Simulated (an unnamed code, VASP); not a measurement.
## TaSe2: VASP beside the unnamed code

One calculation is typed for both programs; each brings its own data sets. How far apart do they land? The cell is taken from a series of runs on this material, whose earlier steps may have relaxed, scaled, displaced or heated it; both programs get it as it stands.

Main program and level: unnamed code; plane waves, with VASP 6.6.1 beside it; PBEsol.

## Step 1: The structure

It takes space group P6_3/mmc (No. 194, hexagonal). The conventional cell has a = 3.417 Å, b = 3.417 Å, c = 12.662 Å, α = 90.00°, β = 90.00°, γ = 120.00°. Nearest to Ta lie 6 Se at 2.58 Å. Nearest to Se lie 3 Ta at 2.58 Å. Farther neighbours and most contacts between anions are not listed.

Structure file:

```xyz
6
Lattice="3.4171 0.0000 0.0000 -1.7086 2.9593 0.0000 0.0000 0.0000 12.6624" Properties=species:S:1:pos:R:3 pbc="T T T"
Ta    0.0000    0.0000    3.1656
Ta    0.0000    0.0000    9.4968
Se    0.0000    1.9729    1.4958
Se    1.7086    0.9864    7.8270
Se    0.0000    1.9729    4.8354
Se    1.7086    0.9864   11.1666
```

## Step 2: VASP: relaxation of cell and atoms, PBEsol

The relaxed volume is the usual yardstick between codes: in a stiff, nearly cubic crystal its relative difference is about their pressure difference at one cell divided by the bulk modulus.

Lines of VASP's logs that name or quote its potential files are left out.

INCAR

```
SYSTEM = TaSe2
PREC = Accurate
ENCUT = 500
EDIFF = 1E-07
NELM = 120
ISMEAR = 1
SIGMA = 0.2
LREAL = .FALSE.
ALGO = Normal
GGA = PS
NBANDS = 29
LASPH = .TRUE.
LORBIT = 11
LWAVE = .FALSE.
LCHARG = .FALSE.
ISIF = 3
IBRION = 2
NSW = 80
EDIFFG = -0.005
GGA_COMPAT = .FALSE.
NELMIN = 4
KPAR = 2
```

POSCAR

```
TaSe2
1.0
    3.4171400000      0.0000000000      0.0000000000
   -1.7085700000      2.9593300000      0.0000000000
    0.0000000000      0.0000000000     12.6623910000
Ta Se
2 4
Direct
    0.0000000000      0.0000000000      0.2500000197
    0.0000000000      0.0000000000      0.7499999803
    0.3333333897      0.6666667793      0.1181305332
    0.6666666103      0.3333332207      0.6181305727
    0.3333333897      0.6666667793      0.3818694273
    0.6666666103      0.3333332207      0.8818694668
```

KPOINTS

```
Automatic mesh
0
Gamma
12 12 4
0 0 0
```

PAW data sets: Ta_pv and Se (PBE family, release 64).

Command:

```
$ mpirun -np 2 vasp_std
```

Numbers of over 12 decimals in the logs are rounded to 6 here.

Log:

```text
[banner, memory and clock lines left out]
running    2 mpi-ranks, on    1 nodes
 distrk:  each k-point on    1 cores,    2 groups
 distr:  one band on    1 cores,    1 groups

 POSCAR found type information on POSCAR TaSe
 POSCAR found :  2 types and       6 ions
|                                                                             |
|               ----> ADVICE to this user running VASP <----                  |
|                                                                             |
|     You enforced a specific xc type in the INCAR file but a different       |
|     [... a line on the potential file left out ...]
|     I HOPE YOU KNOW WHAT YOU ARE DOING!                                     |
|                                                                             |

 LDA part: xc-table for (Slater+PW92), standard interpolation
 POSCAR, INCAR and KPOINTS ok, starting setup
 FFT: planning ... GRIDC
 FFT: planning ... GRID_SOFT
 FFT: planning ... GRID
 WAVECAR not read
 entering main loop
       N       E                     dE             d eps       ncg     rms          rms(c)
DAV:   1     0.339200403775E+03    0.33920E+03   -0.22611E+04  3442   0.142E+03
DAV:   2    -0.267879229305E+02   -0.36599E+03   -0.35560E+03  4075   0.339E+02
DAV:   3    -0.472331375580E+02   -0.20445E+02   -0.20048E+02  4163   0.725E+01
DAV:   4    -0.476419048289E+02   -0.40877E+00   -0.40559E+00  4092   0.101E+01
DAV:   5    -0.476506031868E+02   -0.86984E-02   -0.86880E-02  4223   0.133E+00    0.224E+01
DAV:   6    -0.458130666084E+02    0.18375E+01   -0.83514E+00  3976   0.147E+01    0.105E+01
DAV:   7    -0.455925605502E+02    0.22051E+00   -0.25538E+00  3975   0.655E+00    0.391E+00
DAV:   8    -0.455041098389E+02    0.88451E-01   -0.38639E-01  4209   0.341E+00    0.687E-01
DAV:   9    -0.455031554149E+02    0.95442E-03   -0.28848E-02  4197   0.815E-01    0.295E-01
DAV:  10    -0.455022943209E+02    0.86109E-03   -0.11414E-02  4254   0.591E-01    0.128E-01
DAV:  11    -0.455021659117E+02    0.12841E-03   -0.19947E-03  4139   0.232E-01    0.704E-02
DAV:  12    -0.455021547934E+02    0.11118E-04   -0.14758E-04  4305   0.737E-02    0.194E-02
DAV:  13    -0.455021608956E+02   -0.61022E-05   -0.89833E-06  3847   0.183E-02    0.333E-03
DAV:  14    -0.455021609190E+02   -0.23414E-07   -0.99172E-07  4110   0.388E-03
   1 F= -.45502161E+02 E0= -.45498927E+02  d E =-.455022E+02
[...]
2 F= -.45501425E+02 E0= -.45498091E+02  d E =0.735613E-03
[...]
3 F= -.45502479E+02 E0= -.45499209E+02  d E =-.317865E-03
 curvature:  -0.18 expect dE=-0.136E-05 dE for cont linesearch -0.465E-07
 ZBRENT: interpolating
 opt :   0.3607  next Energy=   -45.502479 (dE=-0.318E-03)
 bond charge predicted
       N       E                     dE             d eps       ncg     rms          rms(c)
DAV:   1    -0.455024790833E+02   -0.20479E-06   -0.94555E-06  3636   0.234E-02    0.480E-03
DAV:   2    -0.455024788449E+02    0.23831E-06   -0.61758E-07  3787   0.503E-03    0.188E-03
DAV:   3    -0.455024787397E+02    0.10525E-06   -0.17143E-07  2088   0.208E-03    0.517E-04
DAV:   4    -0.455024787014E+02    0.38242E-07   -0.28658E-08  2038   0.106E-03
   4 F= -.45502479E+02 E0= -.45499208E+02  d E =-.317782E-03
 curvature:  -0.18 expect dE=-0.147E-05 dE for cont linesearch -0.206E-07
 trial: gam= 0.01250 g(F)=  0.422E-05 g(S)=  0.398E-05 ort =-0.144E-04 (trialstep = 0.872E+00)
 search vector abs. value=  0.812E-05
 reached required accuracy - stopping structural energy minimisation
```

OUTCAR, selected parts (step 2):

```text
ion  position               nearest neighbor table
   1  0.000  0.000  0.250-   5 2.58   5 2.58   5 2.58   3 2.58   3 2.58   3 2.58
   2  0.000  0.000  0.750-   4 2.58   4 2.58   4 2.58   6 2.58   6 2.58   6 2.58
   3  0.333  0.667  0.118-   1 2.58   1 2.58   1 2.58
   4  0.667  0.333  0.618-   2 2.58   2 2.58   2 2.58
   5  0.333  0.667  0.382-   1 2.58   1 2.58   1 2.58
   6  0.667  0.333  0.882-   2 2.58   2 2.58   2 2.58

  LATTYP: Found a hexagonal cell.
 ALAT       =     3.4171400000
 C/A-ratio  =     3.7055523040

 Subroutine GETGRP returns: Found 24 space group operations
 (whereof 12 operations were pure point group operations)

The static configuration has the point symmetry D_3d.
 The point group associated with its full space group is D_6h.

 Found     57 irreducible k-points:

   k-points           NKPTS =     57   k-points in BZ     NKDIM =     57   number of bands    NBANDS=     29

   dimension x,y,z NGX =    28 NGY =   28 NGZ =   96
   dimension x,y,z NGXF=    56 NGYF=   56 NGZF=  192

   ENCUT  =  500.0 eV  36.75 Ry    6.06 a.u.   6.23  6.23 23.09*2*pi/ulx,y,z

   NELECT =      46.0000    total number of electrons

 k-points in reciprocal lattice and weights: Automatic mesh
   0.00000000  0.00000000  0.00000000       0.002
   0.08333333 -0.00000000  0.00000000       0.010
   0.16666667 -0.00000000  0.00000000       0.010
   0.25000000  0.00000000  0.00000000       0.010
   0.33333333 -0.00000000  0.00000000       0.010
   0.41666667 -0.00000000  0.00000000       0.010
   0.50000000  0.00000000  0.00000000       0.005
   0.08333333  0.08333333  0.00000000       0.010
   0.16666667  0.08333333  0.00000000       0.021
[...]
0.33333333  0.25000000  0.50000000       0.021
   0.33333333  0.33333333  0.50000000       0.003

 average (electrostatic) potential at core
       1 -38.3942       2 -38.3942       3 -53.5627       4 -53.5627       5 -53.5627
       6 -53.5627

 E-fermi :   4.1897

 k-point     1 :       0.0000    0.0000    0.0000
  band No.  band energies     occupation
    ...
     18       3.3216      2.00000
     19       3.3216      2.00000
     20       3.3696      2.00000
     21       3.3697      2.00000
     22       4.1349      1.44501
     23       4.3913     -0.05192
     24       5.5062     -0.00000
     25       7.3229     -0.00000
     26       7.3229     -0.00000
     27       7.4724     -0.00000
    ...

 k-point     2 :       0.0833   -0.0000    0.0000
  band No.  band energies     occupation
    ...
     18       2.9652      2.00000
     19       3.1319      2.00000
     20       3.2159      2.00000
     21       3.2383      2.00000
     22       4.1522      1.31166
     23       4.3887     -0.04920
     24       5.2757     -0.00000
     25       7.1694     -0.00000
     26       7.2775     -0.00000
     27       7.3396     -0.00000
    ...

 k-point     3 :       0.1667   -0.0000    0.0000
  band No.  band energies     occupation
    ...
     18       2.5965      2.00000
     19       2.7121      2.00000
     20       2.7989      2.00000
     21       2.8371      2.00000
     22       3.9865      2.05346
     23       4.2712      0.36944
     24       4.7309     -0.00088
     25       6.5989     -0.00000
     26       7.1045     -0.00000
     27       7.1509     -0.00000
    ...

  Total       -0.0030890     -0.0030890     -0.0218134      0.0000000     -0.0000000      0.0000000
  in kB       -0.0385730     -0.0385730     -0.2723848      0.0000000     -0.0000000      0.0000000
  external PRESSURE =      -0.1165103 kB  Pullay stress =       0.0000000 kB

  energy-cutoff  :      500.00
  volume of cell :      128.31
      direct lattice vectors                 reciprocal lattice vectors
     3.419211541  0.000000000 -0.000000000     0.292465087  0.168854799  0.000000000
    -1.709605771  2.961124007  0.000000000     0.000000000  0.337709599  0.000000000
     0.000000000  0.000000000 12.672662407     0.000000000 -0.000000000  0.078910017

 POSITION                                       TOTAL-FORCE (eV/Angst)
 -----------------------------------------------------------------------------------
     -1.70961      2.96112      3.16817        -0.000000      0.000000      0.000000
      0.00000      0.00000      9.50450         0.000000     -0.000000      0.000000
      0.00000      1.97408      1.49616         0.000000      0.000000     -0.004677
      1.70961      0.98704      7.83249        -0.000000     -0.000000     -0.004677
      0.00000      1.97408      4.84017         0.000000      0.000000      0.004677
      1.70961      0.98704     11.17651        -0.000000     -0.000000      0.004677
 -----------------------------------------------------------------------------------
    total drift:                               -0.000000     -0.000000      0.000538

  FREE ENERGIE OF THE ION-ELECTRON SYSTEM (eV)
  ---------------------------------------------------
  free  energy   TOTEN  =       -45.5024787014 eV

  energy  without entropy=      -45.4926666552  energy(sigma->0) =      -45.49920802

 reached required accuracy - stopping structural energy minimisation

 total charge
# of ion       s       p       d       tot
------------------------------------------
    1        0.290   6.185   2.330   8.804
    2        0.290   6.185   2.330   8.804
    3        1.471   2.361   0.057   3.889
    4        1.471   2.361   0.057   3.889
    5        1.471   2.361   0.057   3.889
    6        1.471   2.361   0.057   3.889
--------------------------------------------------
tot          6.463  21.812   4.888  33.163

[... 3 further parts left out ...]
```

CONTCAR:

```
TaSe2
   1.00000000000000
     3.4192115412727455    0.0000000000000000   -0.0000000000000000
    -1.7096057706363728    2.9611240072793663    0.0000000000000000
     0.0000000000000000    0.0000000000000000   12.6726624068194624
  Ta              Se
     2     4
Direct
     0.0000000000000000    1.0000000000000000    0.2500000197000034
     0.0000000000000000    0.0000000000000000    0.7499999802999966
     0.3333333897000017    0.6666667793000016    0.1180617366908050
     0.6666666102999983    0.3333332206999984    0.6180617761907993
     0.3333333897000017    0.6666667793000016    0.3819382238092007
     0.6666666102999983    0.3333332206999984    0.8819382633091951
```

The run keeps the 24 symmetry operations of its start, so it cannot find a distortion of lower symmetry.

## Step 3: unnamed code: relaxation of cell and atoms, PBEsol

The unnamed code runs on its PAW soft_1 files.

The same cell, functional, mesh and smearing now go to the unnamed code, which takes its cutoff from its data sets.

input.yaml

```yaml
crystal:
  lattice:
    - [3.4171403147, 0.0, 0.0]
    - [-1.7085701573, 2.9593303208, 0.0]
    - [0.0, 0.0, 12.6623908047]
  atoms:
    - { symbol: Ta, position: [0.0, 0.0, 0.25] }
    - { symbol: Ta, position: [0.0, 0.0, 0.75] }
    - { symbol: Se, position: [0.3333333333, 0.6666666667, 0.118130559] }
    - { symbol: Se, position: [0.6666666667, 0.3333333333, 0.618130559] }
    - { symbol: Se, position: [0.3333333333, 0.6666666667, 0.381869441] }
    - { symbol: Se, position: [0.6666666667, 0.3333333333, 0.881869441] }
kpoints:
  mp_grid: { grid: [12, 12, 4] }
hamiltonian:
  xc: pbesol
  pseudopotentials: { kind: paw, paw: { folder: soft_1 }, xc_functional: pbe }
scf:
  occupations: { method: methfessel_paxton, width: 0.2 }
output:
  forces: true
  stress: true
  eigenvalues: true
relax:
  adjacent_minimum: "off"
  f_tol: 0.001
  max_steps: 60
  cell: { stress_tol: 0.01 }
```

Command:

```
$ dft run input.yaml --threads 16 --pin off --max-ram 61440MiB --backend cuda --events-out ev --progress --plain --runs-dir out --max-vram 78GiB
```

Log:

```text
Engine: dft, aarch64-unknown-linux-gnu
Pseudopotentials: kind: paw
Pseudopotential: Ta, paw, valence charge 13, recommended cutoff 420 eV (normal), soft_1/Ta.paw
Pseudopotential: Se, paw, valence charge 16, recommended cutoff 420 eV (normal), soft_1/Se.paw
Functional definition: PBEsol
  exchange = pbesol_x
  correlation = pbesol_c
[...]
Crystal: 6 atoms, lattice volume = 128.048 Å³
Basis set: ecut = 420 eV, 2467 PW (Γ), exchange–correlation on 48×48×180 points (8 copies of the dense FFT grid, shifted against one another)
Bands: 54, of which v1, the nominal top of the filled ones, is band 45 counted from 1 (44 counted from 0)
Symmetry: 24 space group operations
Space group: P63/mmc (ITA 194), of the structure as read, at distance tolerance 5.0e-5 Å
k-points: 57 of 576
Non-local potential: Ta, projectors of the file, l = 0: 3, l = 1: 2, l = 2: 2, l = 3: 1
Non-local potential: Se, projectors of the file, l = 0: 2, l = 1: 2, l = 2: 3, l = 3: 1
PAW form: soft (Blöchl's): semilocal exchange-correlation on the pseudo side does not see the compensation charge
PAW frozen core: Ta, regenerated for the run's functional, and the local potential with it (the file was generated under x = pbe(κ = 0.804, μ = 0.219515), c = pbe(β = 0.066725))
PAW frozen core: Se, regenerated for the run's functional, and the local potential with it (the file was generated under x = pbe(κ = 0.804, μ = 0.219515), c = pbe(β = 0.066725))
PAW one-centre angular grid: Ta, 590 points (default); XC on 64 Gauss nodes
PAW one-centre angular grid: Se, 590 points (default); XC on 64 Gauss nodes
Initial density: superposition of atomic densities (chi_scale 0.1, normalization cell, long waves kept (reshape's long-wave potential 0.12 eV rms))
Initial wavefunctions: pseudopotential atomic-orbital guess
[...]
Functional: x = pbesol(κ = 0.804, μ = 0.123457), c = pbesol(β = 0.046)
SCF iter   1: F=—  HF=-41325.902557 eV  |F-HF|=—  |Δ(HF+E_count)|=         —  Δρ=1.09e-1  dr2=6.97e1  ethr=3.10e-3  ⟨swp⟩=5.5  Hψ=10462  notcnv=0
preconditioner: auto → LDOS  [metal: Δε(μ)=0.034 eV  Ē_g=7.814 eV  σ=0.200 eV  W_gap=0.14  n_scr=40 (ndim 8)  ℏωp=19.1 eV  f_vac=0.013  D(μ)=4.94/eV (n_scr^D=52)  β→1.0]
SCF iter   2: F=—  HF=-41317.125832 eV  |F-HF|=—  |Δ(HF+E_count)|=    8.78e0  S|Δr|=    0.00e0  Δρ=3.36e-2  dr2=2.25e0  ethr=3.10e-3  ⟨swp⟩=4.1  Hψ=7198  notcnv=0  defer=56
[...]
SCF iter   9: F=-41316.714370 eV  HF=-41316.714370 eV  |F-HF|=1.67e-9  |Δ(HF+E_count)|=   2.14e-8  S|Δr|=    0.00e0  Δρ=2.83e-6  dr2=9.34e-9  ethr=1.11e-10  ⟨swp⟩=7.8  Hψ=14976  notcnv=0
SCF 1 converged in 9 iterations: F = -41316.714370 eV  dr2 = 9.34e-9
  greatest PAW one-centre occupation: 1.000 electrons in one spin orbital (limit 2), on the Se atom at site 5 (counted from 0), in its partial waves of l = 2
relax step   1: F+E_penalty+E_count = -41316.71437015 eV  Δ(F+E_penalty+E_count) = +0.000e0 eV  max|allowed force component| = 2.533e-3 eV/Å  Δτ_max = 0.0000 Å  P = -0.010 GPa  Ω = 128.048 Å³  (9 SCF iters, dr2 threshold 1.00e-7 eV, accepted)
[...]
relax step   2: F+E_penalty+E_count = -41316.71438293 eV  Δ(F+E_penalty+E_count) = -1.278e-5 eV  max|allowed force component| = 9.496e-3 eV/Å  Δτ_max = 0.0025 Å  P = +0.004 GPa  Ω = 127.841 Å³  energy of the carried Pulay correction = +3.011e-5 eV  (7 SCF iters, dr2 threshold 4.01e-10 eV, rejected (line search))
[...]
relax step   3: F+E_penalty+E_count = -41316.71438939 eV  Δ(F+E_penalty+E_count) = -1.924e-5 eV  max|allowed force component| = 2.914e-5 eV/Å  Δτ_max = 0.0009 Å  P = -0.006 GPa  Ω = 127.977 Å³  energy of the carried Pulay correction = +1.022e-5 eV  (9 SCF iters, accepted)
[...]
relax step   4: F+E_penalty+E_count = -41316.71440175 eV  Δ(F+E_penalty+E_count) = -1.236e-5 eV  max|allowed force component| = 6.825e-4 eV/Å  Δτ_max = 0.0008 Å  P = -0.002 GPa  Ω = 127.915 Å³  energy of the carried Pulay correction = +1.933e-5 eV  (6 SCF iters, dr2 threshold 5.77e-10 eV, accepted)
[...]
relax step   5: F+E_penalty+E_count = -41316.71437802 eV  Δ(F+E_penalty+E_count) = +2.373e-5 eV  max|allowed force component| = 6.838e-4 eV/Å  Δτ_max = 0.0000 Å  P = -0.001 GPa  Ω = 127.915 Å³  stress off target by 6.54e-3 GPa  SCF on the basis re-selected at this cell (its energy is not comparable with the rows above)  (5 SCF iters)
[...]
SCF converged after 5 iterations
[...]
Free energy (F): -41316.714378 eV
Harris-Foulkes:  -41316.714378 eV  (|F-HF|=1.46e-11)
Internal energy: -41316.704685 eV  (E = F + TS)
E sigma→0 (E₀):  -41316.711955 eV
Entropy (-TS):   -0.009693 eV (-1.616 meV/atom)
Fermi energy:    11.149121 eV
--- Per-component energies (eV) ---
  E_band       = -1746.730285
  E_kinetic    = 1231.394421
  E_local      = -11835.992363  (includes V_loc(G=0)·N_el)
  E_nonlocal   = -1428.260181
  E_hartree    = 6041.838269
  E_xc         = -977.258438
  E_vxc        = -830.132360  (∫ρ·V_xc dr)
  E_paw        = -24708.069314  (= ΣΔE_a)
  E_vpaw       = -967.415114  (= ΣTr[D̂ρ^β])
  E_aug_tail   = -0.001296  (compensation charges beyond the density's cutoff)
  E_ewald      = -9644.817015
  E_core_change = 4.461233  (= ΣΔE_core)
  E_smearing   = -0.009693  (= −TS)
  E_closure    = 0.000000  (closes the sum)
  Σ components = -41316.714378   (vs F -41316.714378, Δ=0.00e0)
--- Forces (eV/Å), atoms counted from 1 ---
  atom   1  Ta     0.00000000    -0.00000000     0.00000000
  atom   2  Ta    -0.00000000     0.00000000     0.00000000
  atom   3  Se    -0.00000000    -0.00000000     0.00068385
  atom   4  Se     0.00000000     0.00000000     0.00068385
  atom   5  Se    -0.00000000    -0.00000000    -0.00068385
  atom   6  Se     0.00000000     0.00000000    -0.00068385
  max |Σ_I F_I| component: 1.16e-18 eV/Å
--- Stress (GPa, compression-positive) ---
        0.001092      -0.000000       0.000000
        0.000000       0.001092      -0.000000
        0.000000      -0.000000      -0.006540
  P = ⅓ Tr σ = -0.0015 GPa (-0.015 kbar)
--- Band table (eV; the first three rows and the last of 57) ---
  k-point 0: bands = [... 41 lower, 10.3237, 10.3237, 11.0943, 11.3539, 12.4741, 14.2845, 14.2845, 14.4360, ... 5 higher]
  k-point 1: bands = [... 41 lower, 10.3170, 10.3170, 10.3902, 11.8560, 12.4189, 14.2972, 14.2972, 14.3962, ... 5 higher]
  k-point 2: bands = [... 41 lower, 10.3001, 10.3001, 10.3001, 12.2316, 12.2316, 14.3366, 14.3366, 14.3366, ... 5 higher]
  k-point 56: bands = [... 41 lower, 8.2982, 9.2974, 9.2974, 11.8634, 11.8634, 13.3838, 13.3838, 14.5119, ... 5 higher]
--- Relaxed structure (4 steps of the walk, 3 accepted, 1 SCFs on fresh bases) ---
  F+E_penalty+E_count = -41316.71437802 eV   max|allowed force component| = 6.838e-4 eV/Å   (the final SCF, on the basis selected at the relaxed cell)
  cell:  # Å, volume = 127.9147 Å³
    - [3.416876, -2.8865295345475354e-11, 0.0]
    - [-1.708438, 2.959101, 0.0]
    - [0.0, 0.0, 12.651192]
  atoms:
    - { symbol: Ta, position: [0, 0, 0.250000] }
    - { symbol: Ta, position: [0, 0, 0.750000] }
    - { symbol: Se, position: [0.333333, 0.666667, 0.117999] }
    - { symbol: Se, position: [0.666667, 0.333333, 0.617999] }
    - { symbol: Se, position: [0.333333, 0.666667, 0.382001] }
    - { symbol: Se, position: [0.666667, 0.333333, 0.882001] }
```

Elapsed: 4.3 s, on 1 × NVIDIA GB200 (shared by up to 2 runs) with 16 threads of Arm Neoverse V2, shared host; peak memory 1.1 GiB.

In the SCF lines HF is the Harris–Foulkes energy and dr2 the Hartree energy of the density residual, in eV; the loop may stop once dr2 is under the threshold and the program's other checks hold. Hψ counts applications of the Hamiltonian.

## Step 4: Side by side

Known differences besides the potentials themselves: the data sets hold 90 valence electrons in the unnamed code (on its PAW soft_1 files) and 46 in VASP; the cutoff is 420 eV in the unnamed code and 500 eV in VASP; the unnamed code makes its cores anew for this functional, VASP keeps those of its PBE data sets; the unnamed code adds a Pulay correction to the stress that steers its cell, VASP none. Total energies have different zeros and are not compared.

Both answers:

| quantity | unnamed code | VASP | difference |
| --- | --- | --- | --- |
| volume (Å³) | 127.91 | 128.31 | -0.31 % |
| edge a after relaxation, in the typed setting (Å) | 3.417 | 3.419 | -0.07 % |
| edge c after relaxation, in the typed setting (Å) | 12.651 | 12.673 | -0.17 % |

## Step 5: What came out

| Quantity | Value |
| --- | --- |
| difference in volume (relaxation of cell and atoms, PBEsol) | -0.31 % |

The difference in volume is -0.31 % (relaxation of cell and atoms, PBEsol), within the 1.2 % picked in this series as the mark of a large difference, as far as the stopping tolerances let one tell. The data sets hold unlike numbers of valence electrons (90 in the unnamed code and 46 in VASP), so part of the differences may come from the potentials. 1 further pair of this series is not shown here. How closely two codes agree says nothing of how well the functional describes the real material.

[Lines on the potential files, build, host, timing and source positions are cut from VASP's logs without a mark.]

[Logs are printed without paths, hosts, clocks, repeated set-up lines and the standing remarks that a program may print on its own settings, such as how far it seeks lower states.]

[Hosts, paths, dates, database ids (printed as entryN), source tags and the programs' standing remarks are cut or masked in the printed files.]

[VASP runs that did not converge can be left out without a line of their own.]
